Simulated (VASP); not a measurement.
# Ba2IrO4 (I4/mmm) in VASP: single point with r2SCAN

Aim: the single point of Ba2IrO4 with r2SCAN.

Program: VASP 6.6.1. These are calculated values, not measurements. Logs are shortened: lines on timing, memory, paths and dates and some standing lists are left out, and cuts for length are marked.

## 1. The cell of the first run

Symmetry: I4/mmm, No. 139, tetragonal system. The conventional cell has a = 4.112 Å, b = 4.112 Å, c = 13.700 Å, α = 90.00°, β = 90.00°, γ = 90.00°. Ba (site symmetry 4mm) has 9 O at 2.75 to 2.91 Å and 4 Ir at 3.52 Å within 3.6 Å. Ir (site symmetry 4/mmm) has 6 O at 2.06 to 2.11 Å within 2.7 Å. O (site symmetry mmm) has 2 Ir at 2.06 Å within 2.7 Å. Within 3.0 Å of O (site symmetry 4mm) lie 1 Ir at 2.11 Å and 5 Ba at 2.75 to 2.91 Å and 4 O at 2.95 Å.

## 2. Single point, r2SCAN

POSCAR

```
Ba2IrO4
1.0
   -2.0560900409      2.0560900409      6.8501494527
    2.0560900409     -2.0560900409      6.8501494527
    2.0560900409      2.0560900409     -6.8501494527
Ba Ir O
2 1 4
Direct
    0.3549070000      0.3549070000      0.0000000000
    0.6450930000      0.6450930000      0.0000000000
    0.0000000000      0.0000000000      0.0000000000
    0.5000000000      0.0000000000      0.5000000000
    0.1542060000      0.1542060000      0.0000000000
    0.8457940000      0.8457940000      0.0000000000
    0.0000000000      0.5000000000      0.5000000000
```

INCAR.step1

```
PREC = Accurate
ENCUT = 520
ISMEAR = -1
SIGMA = 0.3
LREAL = F
LASPH = T
NELM = 60
NBANDS = 36
GGA = PE
ALGO = Normal
EDIFF = 1E-4
LWAVE = T
LCHARG = F
```

INCAR.step2

```
PREC = Accurate
ENCUT = 520
EDIFF = 1E-6
ISMEAR = -1
SIGMA = 0.3
LREAL = F
LASPH = T
NELM = 60
ALGO = Normal
ISIF = 2
LWAVE = F
LCHARG = T
METAGGA = R2SCAN
LMIXTAU = T
LELF = T
LVHAR = T
NBANDS = 36
ISTART = 1
```

KPOINTS

```
regular mesh
0
Gamma
  9 9 9
```

Potentials or basis: VASP PAW PBE potentials, release 64 (Ba_sv, Ir, O).

On the command line:

```sh
cat potpaw_PBE.64/Ba_sv/POTCAR potpaw_PBE.64/Ir/POTCAR potpaw_PBE.64/O/POTCAR > POTCAR
cp INCAR.step1 INCAR
mpirun -np 1 vasp_std > vasp.out
cp INCAR.step2 INCAR
mpirun -np 1 vasp_std > vasp.out
```

OUTCAR:

```text
PREC = Accurate
   ENCUT = 520
   EDIFF = 1E-6
   ISMEAR = -1
   LREAL = F
   LASPH = T
   NELM = 60
   ISIF = 2
   METAGGA = R2SCAN
   ISTART = 1

 ion  position               nearest neighbor table
   1  0.355  0.355  0.000-   5 2.75   4 2.86   7 2.86   4 2.86   7 2.86   6 2.91   6 2.91   6 2.91
                             6 2.91   3 3.52   3 3.52   3 3.52   3 3.52   2 3.98   2 4.09   2 4.09
   2  0.645  0.645  0.000-   6 2.75   4 2.86   7 2.86   4 2.86   7 2.86   5 2.91   5 2.91   5 2.91
                             5 2.91   3 3.52   3 3.52   3 3.52   3 3.52   1 3.98   1 4.09   1 4.09
   3  0.000  0.000  0.000-   4 2.06   7 2.06   7 2.06   4 2.06   6 2.11   5 2.11   1 3.52   2 3.52
                             2 3.52   1 3.52   2 3.52   1 3.52   2 3.52   1 3.52
   4  0.500  0.000  0.500-   3 2.06   3 2.06   2 2.86   1 2.86   1 2.86   2 2.86
   5  0.154  0.154  0.000-   3 2.11   1 2.75   2 2.91   2 2.91   2 2.91   2 2.91
   6  0.846  0.846  0.000-   3 2.11   2 2.75   1 2.91   1 2.91   1 2.91   1 2.91
   7  0.000  0.500  0.500-   3 2.06   3 2.06   2 2.86   1 2.86   2 2.86   1 2.86

  LATTYP: Found a body centered tetragonal cell.
 ALAT       =     4.1121800818
 C/A-ratio  =     3.3316388468

  Lattice vectors:

 A1 = (  -2.0560900409,   2.0560900409,   6.8501494527)
 A2 = (   2.0560900409,  -2.0560900409,   6.8501494527)
 A3 = (   2.0560900409,   2.0560900409,  -6.8501494527)

Analysis of symmetry for initial positions (statically):
=====================================================================
 Subroutine PRICEL returns:
 Original cell was already a primitive cell.

 Routine SETGRP: Setting up the symmetry group for a
 body centered tetragonal supercell.

 Subroutine GETGRP returns: Found 16 space group operations
 (whereof 16 operations were pure point group operations)
 out of a pool of 16 trial point group operations.

The static configuration has the point symmetry D_4h.

Analysis of symmetry for dynamics (positions and initial velocities):
=====================================================================
 Subroutine PRICEL returns:
 Original cell was already a primitive cell.

 Routine SETGRP: Setting up the symmetry group for a
 body centered tetragonal supercell.

 Subroutine GETGRP returns: Found 16 space group operations
 (whereof 16 operations were pure point group operations)
 out of a pool of 16 trial point group operations.

The dynamic configuration has the point symmetry D_4h.

 Subroutine INISYM returns: Found 16 space group operations
 (whereof 16 operations are pure point group operations),
 and found     1 'primitive' translations

----------------------------------------------------------------------------------------

                                     Primitive cell

  volume of cell :     115.8362

  direct lattice vectors                    reciprocal lattice vectors
    -2.056090041  2.056090041  6.850149453     0.000000000  0.243180012  0.072991108
     2.056090041 -2.056090041  6.850149453     0.243180012  0.000000000  0.072991108
     2.056090041  2.056090041 -6.850149453     0.243180012  0.243180012  0.000000000

  length of vectors
     7.441744422  7.441744422  7.441744422     0.253898050  0.253898050  0.343908471

  position of ions in fractional coordinates (direct lattice)
     0.354907000  0.354907000  0.000000000
     0.645093000  0.645093000  0.000000000
     0.000000000  0.000000000  0.000000000
     0.500000000  0.000000000  0.500000000
     0.154206000  0.154206000  0.000000000
     0.845794000  0.845794000  0.000000000
     0.000000000  0.500000000  0.500000000

  ion indices of the primitive-cell ions
   primitive index   ion index
                 1           1
                 2           2
                 3           3
                 4           4
                 5           5
                 6           6
                 7           7

----------------------------------------------------------------------------------------

 KPOINTS: regular mesh

Automatic generation of k-mesh.
 Grid dimensions read from file:
 generate k-points for:    9    9    9

 Generating k-lattice:

  Cartesian coordinates                     Fractional coordinates (reciprocal lattice)
     0.000000000  0.027020001  0.008110123     0.111111111  0.000000000 -0.000000000
     0.027020001  0.000000000  0.008110123     0.000000000  0.111111111 -0.000000000
     0.027020001  0.027020001  0.000000000     0.000000000  0.000000000  0.111111111

  Length of vectors
     0.028210894  0.028210894  0.038212052

  Shift w.r.t. Gamma in fractional coordinates (k-lattice)
     0.000000000  0.000000000  0.000000000

 Subroutine IBZKPT returns following result:
 ===========================================

 Found     75 irreducible k-points:

 Following reciprocal coordinates:
            Coordinates               Weight
  0.000000  0.000000  0.000000      1.000000
  0.111111  0.000000 -0.000000      8.000000
  0.222222  0.000000  0.000000      8.000000
  0.333333  0.000000  0.000000      8.000000
  0.444444  0.000000  0.000000      8.000000
  0.111111  0.111111 -0.000000      8.000000
[... 16 lines left out ...]
 -0.333333  0.333333  0.000000      4.000000
  0.444444  0.444444 -0.000000      8.000000
 [... further k-points ...]
   k-points           NKPTS =     75   k-points in BZ     NKDIM =     75   number of bands    NBANDS=     36
   number of dos      NEDOS =    301   number of ions     NIONS =      7
   total plane-waves  NPLWV = 175616
   dimension x,y,z NGX =    56 NGY =   56 NGZ =   56
   dimension x,y,z NGXF=   112 NGYF=  112 NGZF=  112
   ions per type =               2   1   4
   NGX,Y,Z   is equivalent  to a cutoff of  12.51, 12.51, 12.51 a.u.
   NGXF,Y,Z  is equivalent  to a cutoff of  25.02, 25.02, 25.02 a.u.
 SYSTEM =  unknown system
   PREC   = accura    normal or accurate (medium, high low for compatibility)
   ISTART =      1    job   : 0-new  1-cont  2-samecut
   ICHARG =      0    charge: 1-file 2-atom 10-const
   ISPIN  =      1    spin polarized calculation?
   LNONCOLLINEAR =      F non collinear calculations
   LSORBIT =      F    spin-orbit coupling
   LASPH  =      T    aspherical Exc in radial PAW
   ENCUT  =  520.0 eV  38.22 Ry    6.18 a.u.  13.84 13.84 13.84*2*pi/ulx,y,z
   NELM   =     60;   NELMIN=  2; NELMDL=  0     # of ELM steps
   EDIFF  = 0.1E-05   stopping-criterion for ELM
   LREAL  =      F    real-space projection
   EDIFFG = 0.1E-04   stopping-criterion for IOM
   NSW    =      0    number of steps for IOM
   IBRION =     -1    ionic relax: 0-MD 1-quasi-New 2-CG
   NFREE  =      0    steps in history (QN), initial steepest desc. (CG)
   ISIF   =      2    stress and relaxation
   ISYM   =      2    0-nonsym 1-usesym 2-fastsym
   POTIM  = 0.5000    time-step for ionic-motion
   TEBEG  =    0.0;   TEEND  =   0.0 temperature during run
   PSTRESS=    0.0 pullay stress
   NELECT =      53.0000    total number of electrons
   NUPDOWN=      -1.0000    fix difference up-down
   EMIN   =  10.00;   EMAX   =-10.00  energy-range for DOS
   EFERMI =   0.00;   METHOD = LEGACY
   ISMEAR =    -1;   SIGMA  =   0.30  broadening in eV -4-tet -1-fermi 0-gaus
   EFERMI_NEDOS =   21; number of points for ismear=-14 and -15
   IALGO  =     38    algorithm
   IMIX   =      4    mixing-type and parameters
     AMIX     =   0.40;   BMIX     =  1.00
     AMIX_MAG =   1.60;   BMIX_MAG =  1.00
  volume/ion in A,a.u.               =      16.55       111.67
  Fermi-wavevector in a.u.,A,eV,Ry     =   1.261494  2.383879 21.651881  1.591368
  Thomas-Fermi vector in A             =   2.394951
   LORBIT       =      0    0 simple, 1 ext, 2 COOP (PROOUT), +10 PAW based schemes
   METAGGA = R2SCAN    functional components
   LHFCALC =     F    Hartree Fock is set to
   AEXX    =    0.0000 exact exchange contribution
   IVDW    =     0    specifies the selected vdW correction
   LEPSILON=     F    determine dielectric tensor
   LRPA    =     F    only Hartree local field effects (RPA)
 non-spin polarized calculation
  energy-cutoff  :      520.00
  volume of cell :      115.84
 maximum number of plane-waves:      3149
   NGX = 27   NGY = 27   NGZ = 27

 number of electron      52.9999998 magnetization

 Free energy of the ion-electron system (eV)
  ---------------------------------------------------
  ext. energy  EPLUGINS =         0.00000000
  ---------------------------------------------------
  free energy    TOTEN  =      -143.99954652 eV

  energy without entropy =     -143.21354497  energy(sigma->0) =     -143.60654574

 E-fermi :   3.6687     XC(G=0): -10.9958

 val. band max:        3.6671455448   @ k =   0.4444   0.2222   0.1111
 cond. band min:       3.6710811717   @ k =   0.3333   0.2222   0.1111
 fundamental gap:      0.0039356269
 Fermi energy:         3.6686668016

 k-point     1 :       0.0000    0.0000    0.0000
  band No.  band energies     occupation
      1     -24.0819      2.00000
      2     -23.9156      2.00000
      3     -16.5041      2.00000
      4     -15.8481      2.00000
      5     -14.6010      2.00000
      6     -14.3949      2.00000
[... 28 lines left out ...]
     35       9.2584      0.00000
     36       9.3803      0.00000

 k-point     2 :       0.1111    0.0000   -0.0000
  band No.  band energies     occupation
      1     -24.0697      2.00000
      2     -23.9136      2.00000
      3     -16.4643      2.00000
      4     -15.8367      2.00000
      5     -14.6207      2.00000
      6     -14.4130      2.00000
[... 28 lines left out ...]
     35       9.2952      0.00000
     36       9.6583      0.00000
[... 817 lines left out ...]
     35      10.3503      0.00000
     36      10.7184      0.00000

 k-point    24 :       0.4444    0.4444   -0.0000
  band No.  band energies     occupation
      1     -23.9073      2.00000
      2     -23.8767      2.00000
      3     -15.6937      2.00000
      4     -15.6642      2.00000
      5     -14.6804      2.00000
      6     -14.4188      2.00000
[... 28 lines left out ...]
     35      10.8999      0.00000
     36      11.6492      0.00000

 [... further k-points ...]

------------------------ aborting loop because EDIFF is reached ----------------------------------------

  FORCE on cell =-STRESS in cart. coord.  units (eV):
  Direction    XX          YY          ZZ          XY          YZ          ZX
  --------------------------------------------------------------------------------------
  -------------------------------------------------------------------------------------
  Total       -3.9227702     -3.9227702     -5.2479105      0.0000000      0.0000000      0.0000000
  in kB      -54.2574220    -54.2574220    -72.5859730      0.0000000      0.0000000      0.0000000
  external PRESSURE =     -60.3669390 kB  Pullay stress =       0.0000000 kB

 VOLUME and BASIS-vectors are now :
 -----------------------------------------------------------------------------
  energy-cutoff  :      520.00
  volume of cell :      115.84
      direct lattice vectors                 reciprocal lattice vectors
    -2.056090041  2.056090041  6.850149453     0.000000000  0.243180012  0.072991108
     2.056090041 -2.056090041  6.850149453     0.243180012  0.000000000  0.072991108
     2.056090041  2.056090041 -6.850149453     0.243180012  0.243180012  0.000000000

 POSITION                                       TOTAL-FORCE (eV/Angst)
 -----------------------------------------------------------------------------------
      0.00000      0.00000      4.86233        -0.000000     -0.000000      0.293295
      0.00000      0.00000      8.83797         0.000000      0.000000     -0.293295
      0.00000      0.00000      0.00000         0.000000      0.000000      0.000000
      0.00000      2.05609      0.00000         0.000000      0.000000      0.000000
      0.00000      0.00000      2.11267        -0.000000     -0.000000     -0.425878
      0.00000      0.00000     11.58763        -0.000000     -0.000000      0.425878
      2.05609      0.00000      0.00000         0.000000      0.000000      0.000000
 -----------------------------------------------------------------------------------
    total drift:                               -0.000000      0.000000      0.000000

  FREE ENERGIE OF THE ION-ELECTRON SYSTEM (eV)
  ---------------------------------------------------
  free  energy   TOTEN  =      -143.9995465162 eV

  energy  without entropy=     -143.2135449700  energy(sigma->0) =     -143.60654574
```

Run time: 28 min. Hardware: 1 thread of Intel Xeon Platinum 8559C (Emerald Rapids), shared host; peak memory 0.64 GiB.

What came out:

```
Free energy            : -143.9995 eV
Pressure               : -6.0 GPa
Largest force          : 0.426 eV/Å
Band gap on the k mesh : zero (an odd number of electrons rules out a gap without spin polarisation)
```

Forces on the atoms (eV/Å):
```
Ba   0.000  0.000  0.293
Ba   0.000  0.000 -0.293
Ir   0.000  0.000  0.000
O    0.000  0.000  0.000
O    0.000  0.000 -0.426
O    0.000  0.000  0.426
O    0.000  0.000  0.000
```

Levels at points of the mesh, in eV from the Fermi level:
| k point | band 23 | band 24 | band 25 | band 26 | band 27 | band 28 | band 29 | band 30 | band 31 | band 32 |
| --- | --- | --- | --- | --- | --- | --- | --- | --- | --- | --- |
| (0.00, 0.00, 0.00) | -2.18 | -2.02 | -2.02 | -0.98 | -0.98 | -0.30 | 1.39 | 3.07 | 3.43 | 3.92 |

Caveat: the cell stands under tension; so wide a smearing shifts energies and pressures; the PAW data sets were made with another functional, which shifts forces and pressure a little; spin-orbit coupling is left out, which moves the levels of the heavy elements; an odd number of electrons without spin polarisation forces a metal; a magnetic or distorted state may lie lower.
